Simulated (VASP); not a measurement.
# BaRh2 (Fd-3m) in VASP: a series of runs, part 2 of 2

VASP 6.6.1. The steps go on from the part before.

### 3 Relaxation of cell and atoms, PBEsol

The input, INCAR:

```
SYSTEM = BaRh2
PREC = Accurate
ENCUT = 600
EDIFF = 1E-6
ISMEAR = -1
SIGMA = 0.15
LREAL = .False.
LASPH = .True.
NELM = 100
ALGO = Normal
ISIF = 3
LWAVE = .False.
LCHARG = .False.
GGA = PS
IBRION = 2
NSW = 80
EDIFFG = -0.005
```

The input, KPOINTS:

```
Automatic mesh
0
Gamma
  5 5 5
  0 0 0
```

The input, POSCAR:

```
BaRh2
1.0
    0.0000000000      3.9574050000      3.9574050000
    3.9574050000      0.0000000000      3.9574050000
    3.9574050000      3.9574050000      0.0000000000
Ba Rh
2 4
Direct
    0.5000000000      0.5000000000      0.5000000000
    0.7500000000      0.7500000000      0.7500000000
    0.1250000000      0.1250000000      0.6250000000
    0.1250000000      0.6250000000      0.1250000000
    0.1250000000      0.1250000000      0.1250000000
    0.6250000000      0.1250000000      0.1250000000
```

Potentials or basis: VASP PAW PBE potentials, release 64 (Ba_sv, Rh_pv).

Run with:

```bash
> cat potpaw_PBE.64/Ba_sv/POTCAR potpaw_PBE.64/Rh_pv/POTCAR > POTCAR
> mpirun -np 1 vasp_std > vasp.out
```

OUTCAR:

```text
SYSTEM = BaRh2
   PREC = Accurate
   ENCUT = 600
   EDIFF = 1E-6
   ISMEAR = -1
   LREAL = .False.
   LASPH = .True.
   NELM = 100
   ISIF = 3
   GGA = PS
   IBRION = 2
   NSW = 80
   EDIFFG = -0.005

 ion  position               nearest neighbor table
   1  0.500  0.500  0.500-   5 3.28   5 3.28   3 3.28   3 3.28   4 3.28   6 3.28   4 3.28   5 3.28
                             6 3.28   3 3.28   4 3.28   6 3.28   2 3.43   2 3.43   2 3.43   2 3.43
   2  0.750  0.750  0.750-   5 3.28   5 3.28   6 3.28   4 3.28   5 3.28   6 3.28   3 3.28   3 3.28
                             6 3.28   3 3.28   4 3.28   4 3.28   1 3.43   1 3.43   1 3.43   1 3.43
   3  0.125  0.125  0.625-   5 2.80   4 2.80   5 2.80   6 2.80   4 2.80   6 2.80   1 3.28   2 3.28
                             1 3.28   2 3.28   1 3.28   2 3.28
   4  0.125  0.625  0.125-   5 2.80   3 2.80   3 2.80   5 2.80   6 2.80   6 2.80   2 3.28   1 3.28
                             2 3.28   2 3.28   1 3.28   1 3.28
   5  0.125  0.125  0.125-   3 2.80   4 2.80   6 2.80   3 2.80   4 2.80   6 2.80   1 3.28   2 3.28
                             1 3.28   2 3.28   1 3.28   2 3.28
   6  0.625  0.125  0.125-   5 2.80   3 2.80   4 2.80   3 2.80   4 2.80   5 2.80   2 3.28   1 3.28
                             1 3.28   2 3.28   2 3.28   1 3.28

  LATTYP: Found a face centered cubic cell.
 ALAT       =     7.9148100000

  Lattice vectors:

 A1 = (   0.0000000000,   3.9574050000,   3.9574050000)
 A2 = (   3.9574050000,   0.0000000000,   3.9574050000)
 A3 = (   3.9574050000,   3.9574050000,   0.0000000000)

Analysis of symmetry for initial positions (statically):
=====================================================================
 Subroutine PRICEL returns:
 Original cell was already a primitive cell.

 Routine SETGRP: Setting up the symmetry group for a
 face centered cubic supercell.

 Subroutine GETGRP returns: Found 48 space group operations
 (whereof 24 operations were pure point group operations)
 out of a pool of 48 trial point group operations.

The static configuration has the point symmetry T_d .
 The point group associated with its full space group is O_h .

Analysis of symmetry for dynamics (positions and initial velocities):
=====================================================================
 Subroutine PRICEL returns:
 Original cell was already a primitive cell.

 Routine SETGRP: Setting up the symmetry group for a
 face centered cubic supercell.

 Subroutine GETGRP returns: Found 48 space group operations
 (whereof 24 operations were pure point group operations)
 out of a pool of 48 trial point group operations.

The dynamic configuration has the point symmetry T_d .
 The point group associated with its full space group is O_h .

 Subroutine INISYM returns: Found 48 space group operations
 (whereof 24 operations are pure point group operations),
 and found     1 'primitive' translations

----------------------------------------------------------------------------------------

                                     Primitive cell

  volume of cell :     123.9543

  direct lattice vectors                    reciprocal lattice vectors
     0.000000000  3.957405000  3.957405000    -0.126345421  0.126345421  0.126345421
     3.957405000  0.000000000  3.957405000     0.126345421 -0.126345421  0.126345421
     3.957405000  3.957405000  0.000000000     0.126345421  0.126345421 -0.126345421

  length of vectors
     5.596615823  5.596615823  5.596615823     0.218836688  0.218836688  0.218836688

  position of ions in fractional coordinates (direct lattice)
     0.500000000  0.500000000  0.500000000
[... 34 lines left out ...]
     0.000000000  0.000000000  0.000000000

 Subroutine IBZKPT returns following result:
 ===========================================

 Found     10 irreducible k-points:

 Following reciprocal coordinates:
            Coordinates               Weight
  0.000000  0.000000  0.000000      1.000000
  0.200000  0.000000  0.000000      8.000000
  0.400000  0.000000  0.000000      8.000000
  0.200000  0.200000  0.000000      6.000000
  0.400000  0.200000  0.000000     24.000000
 -0.400000  0.200000  0.000000     24.000000
 -0.200000  0.200000  0.000000     12.000000
  0.400000  0.400000  0.000000      6.000000
 -0.400000  0.400000  0.000000     12.000000
 -0.400000  0.400000  0.200000     24.000000
   k-points           NKPTS =     10   k-points in BZ     NKDIM =     10   number of bands    NBANDS=     48
   number of dos      NEDOS =    301   number of ions     NIONS =      6
   total plane-waves  NPLWV = 110592
   dimension x,y,z NGX =    48 NGY =   48 NGZ =   48
   dimension x,y,z NGXF=    96 NGYF=   96 NGZF=   96
   ions per type =               2   4
   NGX,Y,Z   is equivalent  to a cutoff of  14.26, 14.26, 14.26 a.u.
   NGXF,Y,Z  is equivalent  to a cutoff of  28.52, 28.52, 28.52 a.u.
 SYSTEM =  BaRh2
   PREC   = accura    normal or accurate (medium, high low for compatibility)
   ISTART =      0    job   : 0-new  1-cont  2-samecut
   ICHARG =      2    charge: 1-file 2-atom 10-const
   ISPIN  =      1    spin polarized calculation?
   LNONCOLLINEAR =      F non collinear calculations
   LSORBIT =      F    spin-orbit coupling
   LASPH  =      T    aspherical Exc in radial PAW
   ENCUT  =  600.0 eV  44.10 Ry    6.64 a.u.  11.18 11.18 11.18*2*pi/ulx,y,z
   NELM   =    100;   NELMIN=  2; NELMDL= -5     # of ELM steps
   EDIFF  = 0.1E-05   stopping-criterion for ELM
   LREAL  =      F    real-space projection
   EDIFFG = -.5E-02   stopping-criterion for IOM
   NSW    =     80    number of steps for IOM
   IBRION =      2    ionic relax: 0-MD 1-quasi-New 2-CG
   NFREE  =      1    steps in history (QN), initial steepest desc. (CG)
   ISIF   =      3    stress and relaxation
   ISYM   =      2    0-nonsym 1-usesym 2-fastsym
   POTIM  = 0.5000    time-step for ionic-motion
   TEBEG  =    0.0;   TEEND  =   0.0 temperature during run
   PSTRESS=    0.0 pullay stress
   NELECT =      80.0000    total number of electrons
   NUPDOWN=      -1.0000    fix difference up-down
   EMIN   =  10.00;   EMAX   =-10.00  energy-range for DOS
   EFERMI =   0.00;   METHOD = LEGACY
   ISMEAR =    -1;   SIGMA  =   0.15  broadening in eV -4-tet -1-fermi 0-gaus
   EFERMI_NEDOS =   21; number of points for ismear=-14 and -15
   IALGO  =     38    algorithm
   IMIX   =      4    mixing-type and parameters
     AMIX     =   0.40;   BMIX     =  1.00
     AMIX_MAG =   1.60;   BMIX_MAG =  1.00
  volume/ion in A,a.u.               =      20.66       139.41
  Fermi-wavevector in a.u.,A,eV,Ry     =   1.414765  2.673518 27.232880  2.001560
  Thomas-Fermi vector in A             =   2.536273
   LORBIT       =      0    0 simple, 1 ext, 2 COOP (PROOUT), +10 PAW based schemes
   GGA     = PS    functional components
   LHFCALC =     F    Hartree Fock is set to
   AEXX    =    0.0000 exact exchange contribution
   IVDW    =     0    specifies the selected vdW correction
   LEPSILON=     F    determine dielectric tensor
   LRPA    =     F    only Hartree local field effects (RPA)
 conjugate gradient relaxation of ions
 non-spin polarized calculation
  energy-cutoff  :      600.00
  volume of cell :      123.95
 maximum number of plane-waves:      4158
 NGX is ok and might be reduce to    48
   NGX = 23   NGY = 23   NGZ = 23

--------------------------------------- Ionic step        1  -------------------------------------------

 number of electron      80.0000009 magnetization

 Free energy of the ion-electron system (eV)
  ---------------------------------------------------
  ext. energy  EPLUGINS =         0.00000000
  ---------------------------------------------------
  free energy    TOTEN  =       -37.27790378 eV

  energy without entropy =      -36.74248354  energy(sigma->0) =      -37.01019366

------------------------ aborting loop because EDIFF is reached ----------------------------------------

  FORCE on cell =-STRESS in cart. coord.  units (eV):
  Direction    XX          YY          ZZ          XY          YZ          ZX
  --------------------------------------------------------------------------------------
  -------------------------------------------------------------------------------------
  Total       -2.9952186     -2.9952186     -2.9952186      0.0000000      0.0000000      0.0000000
  in kB      -38.7148527    -38.7148527    -38.7148527      0.0000000      0.0000000      0.0000000
  external PRESSURE =     -38.7148527 kB  Pullay stress =       0.0000000 kB
[... 67 lines left out ...]
--------------------------------------- Ionic step        3  -------------------------------------------

 number of electron      80.0000003 magnetization

 Free energy of the ion-electron system (eV)
  ---------------------------------------------------
  ext. energy  EPLUGINS =         0.00000000
  ---------------------------------------------------
  free energy    TOTEN  =       -37.33601354 eV

  energy without entropy =      -36.82149588  energy(sigma->0) =      -37.07875471

 E-fermi :   6.8224     XC(G=0): -12.0275

 val. band max:        6.7324756810   @ k =  -0.4000   0.4000   0.2000
 cond. band min:       6.8501489857   @ k =  -0.4000   0.4000   0.0000
 fundamental gap:      0.1176733046
 Fermi energy:         6.8224327985

 k-point     1 :       0.0000    0.0000    0.0000
  band No.  band energies     occupation
      1     -39.1451      2.00000
      2     -38.8249      2.00000
      3     -38.8249      2.00000
      4     -38.8249      2.00000
      5     -38.6688      2.00000
      6     -38.6688      2.00000
[... 532 lines left out ...]
  FREE ENERGIE OF THE ION-ELECTRON SYSTEM (eV)
  ---------------------------------------------------
  free  energy   TOTEN  =       -37.3360135415 eV

  energy  without entropy=      -36.8214958816  energy(sigma->0) =      -37.07875471

 reached required accuracy - stopping structural energy minimisation
```

It took 2 min on 1 thread of Intel Xeon 6975P-C (Granite Rapids), shared host; peak memory 0.36 GiB.

Results:

| Quantity | Value |
| --- | --- |
| Free energy | -37.3360 eV |
| Relaxed volume | 19.89 Å³/atom |
| Relaxed cell | a = 5.527 Å, b = 5.527 Å, c = 5.527 Å, α = 60.00°, β = 60.00°, γ = 60.00° |
| Space group after relaxing (to 0.1 Å) | Fd-3m (No. 227) |
| Energy gained by relaxing | 9.7 meV/atom |
| Ionic steps | 3 |
| Pressure after relaxing | 0.0 GPa |
| Band gap on the k mesh | zero (bands 40 and 41 overlap by 0.73 eV) |

Step by step:
| step | energy change (eV) | largest force (eV/Å) | pressure (GPa) | volume (Å³) |
| --- | --- | --- | --- | --- |
| 1 | 0.0000 | 0.0000 | -3.87 | 123.95 |
| 2 | -0.0049 | 0.0000 | 4.28 | 115.21 |
| 3 | -0.0581 | 0.0000 | -0.03 | 119.35 |

Final structure:
```
CELL_PARAMETERS angstrom
0.00000 3.90784 3.90784
3.90784 0.00000 3.90784
3.90784 3.90784 0.00000
ATOMIC_POSITIONS crystal
Ba 0.50000 0.50000 0.50000
Ba 0.75000 0.75000 0.75000
Rh 0.12500 0.12500 0.62500
Rh 0.12500 0.62500 0.12500
Rh 0.12500 0.12500 0.12500
Rh 0.62500 0.12500 0.12500
```

Levels at points of the mesh, in eV from the Fermi level:
```csv
k point,band 38,band 39,band 40,band 41,band 42,band 43
"(0.00, 0.00, 0.00)",-0.35,0.38,0.38,1.36,1.36,1.36
```

Caveat: the PAW data sets were made with another functional, which shifts forces and pressure a little; spin-orbit coupling is left out, which moves the levels of the heavy elements.

### 4 Relaxation of cell and atoms, LDA

The input, INCAR:

```
SYSTEM = BaRh2
PREC = Accurate
ENCUT = 600
EDIFF = 1E-6
ISMEAR = -1
SIGMA = 0.15
LREAL = .FALSE.
LASPH = .TRUE.
NELM = 60
ALGO = Normal
ISIF = 3
LWAVE = .FALSE.
LCHARG = .FALSE.
GGA = CA
IBRION = 2
NSW = 80
EDIFFG = -0.005
```

The input, KPOINTS:

```
Automatic mesh
0
G
  5 5 5
  0 0 0
```

POSCAR is that of step 3.

Potentials or basis: VASP PAW LDA potentials, release 64 (Ba_sv, Rh_pv).

Run with:

```bash
> cat potpaw_LDA.64/Ba_sv/POTCAR potpaw_LDA.64/Rh_pv/POTCAR > POTCAR
> mpirun -np 1 vasp_std > vasp.out
```

Run time: 2.8 min. Hardware: 1 thread of Intel Xeon 6975P-C (Granite Rapids), shared host; peak memory 0.29 GiB.

Results (log left out):

```
Free energy                           : -39.8861 eV
Relaxed volume                        : 19.38 Å³/atom
Relaxed cell                          : a = 5.479 Å, b = 5.479 Å, c = 5.479 Å, α = 60.00°, β = 60.00°, γ = 60.00°
Space group after relaxing (to 0.1 Å) : Fd-3m (No. 227)
Energy gained by relaxing             : 28.6 meV/atom
Ionic steps                           : 6
Pressure after relaxing               : 0.0 GPa
Band gap on the k mesh                : zero (bands 40 and 41 overlap by 0.76 eV)
```

Step by step:
| step | energy change (eV) | largest force (eV/Å) | pressure (GPa) | volume (Å³) |
| --- | --- | --- | --- | --- |
| 1 | 0.0000 | 0.0000 | -6.75 | 123.95 |
| 2 | 0.0289 | 0.0000 | 9.37 | 108.99 |
| 3 | -0.1716 | 0.0000 | -0.10 | 116.38 |
| 4 | -0.1716 | 0.0000 | 0.06 | 116.24 |
| 5 | -0.1716 | 0.0000 | -0.05 | 116.34 |
| 6 | -0.1716 | 0.0000 | 0.00 | 116.28 |

Final structure:
```yaml
crystal:
  lattice:
    - [0.00000, 3.87400, 3.87400]
    - [3.87400, 0.00000, 3.87400]
    - [3.87400, 3.87400, 0.00000]
  atoms:
    - { symbol: Ba, position: [0.50000, 0.50000, 0.50000] }
    - { symbol: Ba, position: [0.75000, 0.75000, 0.75000] }
    - { symbol: Rh, position: [0.12500, 0.12500, 0.62500] }
    - { symbol: Rh, position: [0.12500, 0.62500, 0.12500] }
    - { symbol: Rh, position: [0.12500, 0.12500, 0.12500] }
    - { symbol: Rh, position: [0.62500, 0.12500, 0.12500] }
```

Levels at points of the mesh, in eV from the Fermi level:
| k point | band 37 | band 38 | band 39 | band 40 | band 41 | band 42 | band 43 | band 44 |
| --- | --- | --- | --- | --- | --- | --- | --- | --- |
| (0.00, 0.00, 0.00) | -0.36 | -0.36 | 0.35 | 0.35 | 1.43 | 1.43 | 1.43 | 2.19 |

Caveat: spin-orbit coupling is left out, which moves the levels of the heavy elements.

### 5 Overview

```csv
level,potentials or basis,gap on the mesh (eV),pressure (GPa),relaxed volume (Å³/atom)
BLYP+D3(BJ),"VASP PAW PBE potentials, release 64 (Ba_sv, Rh_pv)",none,0.0,20.55
PBEsol,"VASP PAW PBE potentials, release 64 (Ba_sv, Rh_pv)",none,0.0,19.89
LDA,"VASP PAW LDA potentials, release 64 (Ba_sv, Rh_pv)",none,0.0,19.38
```

Alike in all rows: task relaxation of cell and atoms; no spin polarisation; cell relaxed; k mesh 5 × 5 × 5; cutoff (eV) 600; smearing fermi-dirac 0.15 eV.

Caveats: spin-orbit coupling is left out, which moves the levels of the heavy elements; the PAW data sets were made with another functional, which shifts forces and pressure a little (at least some runs); the dispersion term is far too large for a dense solid, which distorts pressure and volume (at least some runs).

Absolute energies hang on the potentials; compare differences alone.

The gap in the log of VASP goes by the Fermi energy; the results here count the filled bands.